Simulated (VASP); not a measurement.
## SrAlGeH: equation of state with PBE

The system is SrAlGeH.

```
Sr Ge Al H
1.0
     4.26579    0.00000    0.00000
    -2.13290    3.69428    0.00000
     0.00000    0.00000    4.96727
Sr Ge Al H
1 1 1 1
Direct
  0.33333 0.66667 0.00460
  0.66667 0.33333 0.56130
  0.00000 0.00000 0.45805
  0.00000 0.00000 0.10525
```

The cell comes from a database or a generator and needn't be the stable form of this composition.

| Property | Result |
| --- | --- |
| Program | VASP 6.6.1 |
| Task | equation of state |
| Functional | PBE |
| Potentials or basis | VASP PAW PBE potentials, release 64 (Sr_sv, Ge_d, Al, H) |
| Cutoff | 520 eV |
| k mesh | 7 × 7 × 6 |
| Occupations | fermi-dirac, width 0.05 eV |
| Spin | no spin polarisation |
| Further INCAR settings | ALGO = Normal; EDIFF = 1e-07; NBANDS = 22 |

| Item | Value |
| --- | --- |
| Equilibrium volume | 19.65 Å³/atom |
| Bulk modulus at fixed shape and positions | 55 GPa |
| Pressure derivative of the bulk modulus | 4.2 |

Energy against volume, from the lowest point:
```tsv
volume (Å³/atom)	energy (meV/atom)
18.396	15.24
18.787	6.91
19.178	1.94
19.570	0.00
19.961	0.78
20.353	4.02
20.744	9.47
```

All runs of the series together: 6.4 min on 1 thread of Intel(R) Xeon(R) Platinum 8488C (Sapphire Rapids), with other jobs on the host.

Caveat: the cell was scaled at fixed shape and fractional positions, which overstates the stiffness of a crystal with free parameters, most of all of layers and chains.
